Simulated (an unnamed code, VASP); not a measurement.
# ZrCu5 (F-43m) in two plane-wave programs, part 2 of 2

Wanted: the spread between two codes on one cell, functional and k mesh. The cell is taken from a series of runs on this material, whose earlier steps may have relaxed, scaled, displaced or heated it; both programs get it as it stands.

VASP 6.6.1 and the unnamed code.

So far: The structure; VASP: relaxation of cell and atoms, r2SCAN.

### Step 3. The unnamed code: relaxation of cell and atoms, r2SCAN

Level of this step: the unnamed code beside VASP: Kohn-Sham DFT, plane waves, r2SCAN (unnamed code).

The unnamed code runs on its PAW soft_1 files.

The same cell, functional, mesh and smearing now go to the unnamed code.

The input, input.yaml:

```yaml
crystal:
  lattice:
    - [0.0, 3.4115468, 3.4115468]
    - [3.4115468, 0.0, 3.4115468]
    - [3.4115468, 3.4115468, 0.0]
  atoms:
    - { symbol: Zr, position: [0.0, 0.0, 0.0] }
    - { symbol: Cu, position: [0.25, 0.25, 0.25] }
    - { symbol: Cu, position: [0.12766751, 0.62411083, 0.62411083] }
    - { symbol: Cu, position: [0.62411083, 0.62411083, 0.62411083] }
    - { symbol: Cu, position: [0.62411083, 0.62411083, 0.12766751] }
    - { symbol: Cu, position: [0.62411083, 0.12766751, 0.62411083] }
basis:
  ecutwfc: 500
  xc_grid: 2
hamiltonian:
  xc: r2scan
  pseudopotentials: { kind: paw, paw: { folder: soft_1 } }
kpoints:
  mp_grid: { grid: [10, 10, 10] }
scf:
  occupations: { method: fermi_dirac, width: 0.05 }
  max_iter: 150
output:
  forces: true
  stress: true
relax:
  f_tol: 0.01
  max_steps: 60
  cell: {}
checkpoint:
  write: "../r2scan.run"
  compress: false
  write_wavefunctions: false
  write_every: 100000
```

Run with:

```console
> dft run input.yaml --threads 4 --pin off --max-ram 6594MiB --backend cpu --events-out ev --progress --plain --runs-dir out
```

Numbers of over 12 decimals in the logs are rounded to 6 here.

The program printed:

```text
Engine: dft, aarch64-unknown-linux-gnu
Pseudopotentials: kind: paw
Pseudopotential: Zr, paw, valence charge 12, recommended cutoff 500 eV (meta_gga), soft_1/Zr.paw
Pseudopotential: Cu, paw, valence charge 19, recommended cutoff 500 eV (meta_gga), soft_1/Cu.paw
Functional definition: r2SCAN
  parameter k0 = 0.174
  parameter k1 = 0.065
  parameter a1 = 4.9479
  exchange = r2scan_x(k0 = k0, k1 = k1, a1 = a1)
  correlation = r2scan_c
Crystal: 6 atoms, lattice volume = 79.412 Å³
Basis set: ecut = 500 eV, 1989 PW (Γ), exchange–correlation on 72×72×72 points (8 copies of the dense FFT grid, shifted against one another)
Bands: 65, of which v1, the nominal top of the filled ones, is band 54 counted from 1 (53 counted from 0)
Symmetry: 24 space group operations
Space group: F-43m (ITA 216), of the structure as read, at distance tolerance 4.3e-5 Å
k-points: 47 of 1000 (time reversal used)
Non-local potential: Zr, projectors of the file, l = 0: 3, l = 1: 2, l = 2: 2, l = 3: 1
Non-local potential: Cu, projectors of the file, l = 0: 3, l = 1: 2, l = 2: 3, l = 3: 1
PAW form: soft (Blöchl's): semilocal exchange-correlation on the pseudo side does not see the compensation charge
PAW frozen core: Zr, regenerated for the run's functional (the file was generated under x = pbe(κ = 0.804, μ = 0.219515), c = pbe(β = 0.066725))
PAW frozen core: Cu, regenerated for the run's functional (the file was generated under x = pbe(κ = 0.804, μ = 0.219515), c = pbe(β = 0.066725))
PAW one-centre angular grid: Zr, 590 points (default); XC on 160 Gauss nodes
PAW one-centre angular grid: Cu, 590 points (default); XC on 160 Gauss nodes
Initial density: superposition of atomic densities (chi_scale 0.1, normalization cell, long waves kept (reshape's long-wave potential 0.00 eV rms))
Initial wavefunctions: pseudopotential atomic-orbital guess
Functional: x = r2scan, c = r2scan; τ floored in thin density (d = 2e-4 eV/Å³)
SCF iter   1: F=—  HF=-37361.974550 eV  |F-HF|=—  |Δ(HF+E_count)|=         —  Δρ=3.86e-1  dr2=9.63e1  dr2_τ=7.26e-1  ethr=3.10e-3  ⟨swp⟩=5.4  Hψ=9390  notcnv=0  defer=14
preconditioner: auto → Kerker (q_TF=auto, 2.867 Å⁻¹)  [metal: Δε(μ)=0.009 eV  Ē_g=9.587 eV  σ=0.050 eV  W_gap=0.05  n_scr=26 (ndim 8)  ℏωp=33.6 eV  f_vac=0.000  D(μ)=6.25/eV (n_scr^D=64)]
SCF iter   2: F=—  HF=-37360.163340 eV  |F-HF|=—  |Δ(HF+E_count)|=    1.81e0  Δρ=2.39e-1  dr2=2.26e1  dr2_τ=1.87e0  ethr=3.10e-3  ⟨swp⟩=4.0  Hψ=8490  notcnv=0  defer=147
SCF iter   3: F=—  HF=-37351.846607 eV  |F-HF|=—  |Δ(HF+E_count)|=    8.32e0  Δρ=4.02e-2  dr2=1.21e0  dr2_τ=7.27e-2  ethr=3.10e-3  ⟨swp⟩=4.0  Hψ=7499  notcnv=0  defer=248
SCF iter   4: F=—  HF=-37351.809283 eV  |F-HF|=—  |Δ(HF+E_count)|=   3.73e-2  Δρ=2.00e-2  dr2=2.29e-1  dr2_τ=1.95e-2  ethr=1.13e-3  ⟨swp⟩=2.1  Hψ=4546  notcnv=0  defer=233
SCF iter   5: F=—  HF=-37352.119143 eV  |F-HF|=—  |Δ(HF+E_count)|=   3.10e-1  Δρ=2.20e-2  dr2=2.36e-1  dr2_τ=1.12e-2  ethr=2.14e-4  ⟨swp⟩=2.0  Hψ=5061  notcnv=0  defer=237
SCF iter   6: F=—  HF=-37352.251381 eV  |F-HF|=—  |Δ(HF+E_count)|=   1.32e-1  Δρ=3.11e-2  dr2=5.13e-1  dr2_τ=8.73e-3  ethr=2.14e-4  ⟨swp⟩=2.0  Hψ=5791  notcnv=0  defer=237
SCF iter   7: F=—  HF=-37352.160600 eV  |F-HF|=—  |Δ(HF+E_count)|=   9.08e-2  Δρ=8.56e-3  dr2=6.40e-2  dr2_τ=1.29e-3  ethr=2.14e-4  ⟨swp⟩=2.0  Hψ=5984  notcnv=0  defer=237
SCF iter   8: F=—  HF=-37352.152123 eV  |F-HF|=—  |Δ(HF+E_count)|=   8.48e-3  Δρ=1.21e-3  dr2=2.40e-3  dr2_τ=1.07e-4  ethr=5.98e-5  ⟨swp⟩=2.0  Hψ=3735  notcnv=0  defer=237
SCF iter   9: F=—  HF=-37352.152342 eV  |F-HF|=—  |Δ(HF+E_count)|=   2.19e-4  Δρ=2.68e-4  dr2=7.81e-5  dr2_τ=1.09e-5  ethr=2.24e-6  ⟨swp⟩=2.0  Hψ=4462  notcnv=0  defer=237
SCF iter  10: F=—  HF=-37352.152339 eV  |F-HF|=—  |Δ(HF+E_count)|=   2.97e-6  Δρ=6.60e-5  dr2=3.23e-6  dr2_τ=1.47e-7  ethr=7.30e-8  ⟨swp⟩=2.0  Hψ=4384  notcnv=0  defer=237
SCF iter  11: F=—  HF=-37352.152340 eV  |F-HF|=—  |Δ(HF+E_count)|=   1.38e-6  Δρ=9.68e-5  dr2=5.20e-6  dr2_τ=1.23e-8  ethr=3.02e-9  ⟨swp⟩=2.0  Hψ=4518  notcnv=0  defer=237
SCF iter  12: F=—  HF=-37352.152340 eV  |F-HF|=—  |Δ(HF+E_count)|=   7.27e-7  Δρ=2.08e-5  dr2=1.76e-7  dr2_τ=1.60e-8  ethr=3.02e-9  ⟨swp⟩=2.0  Hψ=4181  notcnv=0  defer=237
SCF iter  13: F=-37352.152340 eV  HF=-37352.152340 eV  |F-HF|=8.21e-9  |Δ(HF+E_count)|=   3.03e-8  Δρ=8.05e-6  dr2=3.56e-8  dr2_τ=8.19e-10  ethr=9.35e-11  ⟨swp⟩=3.1  Hψ=8306  notcnv=0
SCF 1 converged in 13 iterations: F = -37352.152340 eV  dr2 = 3.56e-8
  greatest PAW one-centre occupation: 1.005 electrons in one spin orbital (limit 2), on the Zr atom at site 0 (counted from 0), in its partial waves of l = 0
relax step   1: F+E_penalty+E_count = -37352.15233971 eV  Δ(F+E_penalty+E_count) = +0.000e0 eV  max|allowed force component| = 8.305e-3 eV/Å  Δτ_max = 0.0000 Å  P = +0.324 GPa  Ω = 79.412 Å³  (13 SCF iters, dr2 threshold 1.00e-7 eV, accepted)
[...]
relax step   2: F+E_penalty+E_count = -37352.15244119 eV  Δ(F+E_penalty+E_count) = -1.015e-4 eV  max|allowed force component| = 5.650e-3 eV/Å  Δτ_max = 0.0002 Å  P = +0.071 GPa  Ω = 79.540 Å³  energy of the carried Pulay correction = -6.488e-5 eV  (8 SCF iters, dr2 threshold 2.63e-7 eV, accepted)
[...]
relax step   3: F+E_penalty+E_count = -37352.15243604 eV  Δ(F+E_penalty+E_count) = +5.149e-6 eV  max|allowed force component| = 1.974e-3 eV/Å  Δτ_max = 0.0002 Å  P = -0.002 GPa  Ω = 79.578 Å³  energy of the carried Pulay correction = -8.381e-5 eV  (8 SCF iters, dr2 threshold 1.27e-8 eV, accepted)
[...]
relax step   4: F+E_penalty+E_count = -37352.15252734 eV  Δ(F+E_penalty+E_count) = -9.129e-5 eV  max|allowed force component| = 1.975e-3 eV/Å  Δτ_max = 0.0000 Å  P = -0.001 GPa  Ω = 79.578 Å³  stress off target by 1.15e-3 GPa  SCF on the basis re-selected at this cell (its energy is not comparable with the rows above)  (7 SCF iters)
basis re-selected at this cell: Δ(F+E_penalty+E_count) = -9.129e-5 eV, ΔP = +0.001 GPa vs the last step (what re-selecting the basis moved, of the pressure what is left beyond the Pulay correction that the steps carried, after the strain that the cell walked since its last selection, with what the two solves' SCF thresholds leave and, on support functions, any second-order correction that the steps lacked; it is no m [...]
SCF converged after 7 iterations
Free energy (F): -37352.152527 eV
Harris-Foulkes:  -37352.152527 eV  (|F-HF|=0.00e0)
Internal energy: -37352.125836 eV  (E = F + TS)
E sigma→0 (E₀):  -37352.139182 eV
Entropy (-TS):   -0.026692 eV (-4.449 meV/atom)
Fermi energy:    16.366952 eV
--- Per-component energies (eV) ---
  E_band       = -2072.068723
  E_kinetic    = 1621.673797
  E_local      = -25019.939543  (includes V_loc(G=0)·N_el)
  E_nonlocal   = 4545.835829
  E_hartree    = 10705.055924
  E_xc         = -464.239601
  E_vxc        = -663.096761  (∫ρ·V_xc dr)
  E_paw        = -12129.648126  (= ΣΔE_a)
  E_vpaw       = -4008.841292  (= ΣTr[D̂ρ^β])
  E_aug_tail   = 0.002053  (compensation charges beyond the density's cutoff)
  E_vtau       = 42.185532  (kinetic-family band-sum trace: ∫τ·v_τ [+ j·A + Jᵃ·Aᵃ] dr)
  E_ewald      = -16609.195895
  E_core_change = -1.670276  (= ΣΔE_core)
  E_smearing   = -0.026692  (= −TS)
  E_closure    = 0.000000  (closes the sum)
  Σ components = -37352.152527   (vs F -37352.152527, Δ=0.00e0)
--- Forces (eV/Å), atoms counted from 1 ---
  atom   1  Zr    -0.00000000    -0.00000000    -0.00000000
  atom   2  Cu     0.00000000    -0.00000000     0.00000000
  atom   3  Cu     0.00197489    -0.00197489    -0.00197489
  atom   4  Cu     0.00197489     0.00197489     0.00197489
  atom   5  Cu    -0.00197489    -0.00197489     0.00197489
  atom   6  Cu    -0.00197489     0.00197489    -0.00197489
  max |Σ_I F_I| component: 8.46e-17 eV/Å
--- Stress (GPa, compression-positive) ---
       -0.001152       0.000000      -0.000000
        0.000000      -0.001152       0.000000
       -0.000000       0.000000      -0.001152
  P = ⅓ Tr σ = -0.0012 GPa (-0.012 kbar)
--- Relaxed structure (3 steps of the walk, 3 accepted, 1 SCFs on fresh bases) ---
  F+E_penalty+E_count = -37352.15252734 eV   max|allowed force component| = 1.975e-3 eV/Å   (the final SCF, on the basis selected at the relaxed cell)
  cell:  # Å, volume = 79.5781 Å³
    - [0, 3.413929, 3.413929]
    - [3.413929, 0, 3.413929]
    - [3.413929, 3.413929, 0]
  atoms:
    - { symbol: Zr, position: [0, 0, 0] }
    - { symbol: Cu, position: [0.25, 0.25, 0.25] }
    - { symbol: Cu, position: [0.127573, 0.624142, 0.624142] }
    - { symbol: Cu, position: [0.624142, 0.624142, 0.624142] }
    - { symbol: Cu, position: [0.624142, 0.624142, 0.127573] }
    - { symbol: Cu, position: [0.624142, 0.127573, 0.624142] }
```

Elapsed: 53 s, on 4 threads of Arm Neoverse V1, shared host; peak memory 0.59 GiB.

### Step 4. Comparison

Known differences besides the potentials themselves: VASP keeps PBE cores, the unnamed code makes them for the functional; the data sets hold 107 valence electrons in the unnamed code (on its PAW soft_1 files) and 67 in VASP; the cutoff is 500 eV in the unnamed code and 660 eV in VASP; the unnamed code adds a Pulay correction to the stress that steers its cell, VASP none. Total energies have different zeros and are not compared.

The two programs side by side:

```csv
quantity,unnamed code,VASP,difference
volume (Å³),79.58,79.70,-0.16 %
"edge a after relaxation, in the typed setting (Å)",4.828,4.830,-0.05 %
```

### Step 5. What came out

```json
{
  "difference in volume (relaxation of cell and atoms, r2SCAN)": "-0.16 %"
}
```

The difference in volume is -0.16 % (relaxation of cell and atoms, r2SCAN), within the 1.2 % picked in this series as the mark of a large difference, as far as the stopping tolerances let one tell. The data sets hold unlike numbers of valence electrons (107 in the unnamed code and 67 in VASP), so part of the differences may come from the potentials. Such differences can come from data sets, numerical settings and the points named under the comparisons, not from the functional's error against experiment.

[Lines on the potential files, build, host, timing and source positions are cut from VASP's logs without a mark.]

[Logs are printed without paths, hosts, clocks, repeated set-up lines and the standing remarks that a program may print on its own settings, such as how far it seeks lower states.]

[Hosts, paths, dates, database ids (printed as entryN), source tags and the programs' standing remarks are cut or masked in the printed files.]

[VASP runs that did not converge can be left out without a line of their own.]
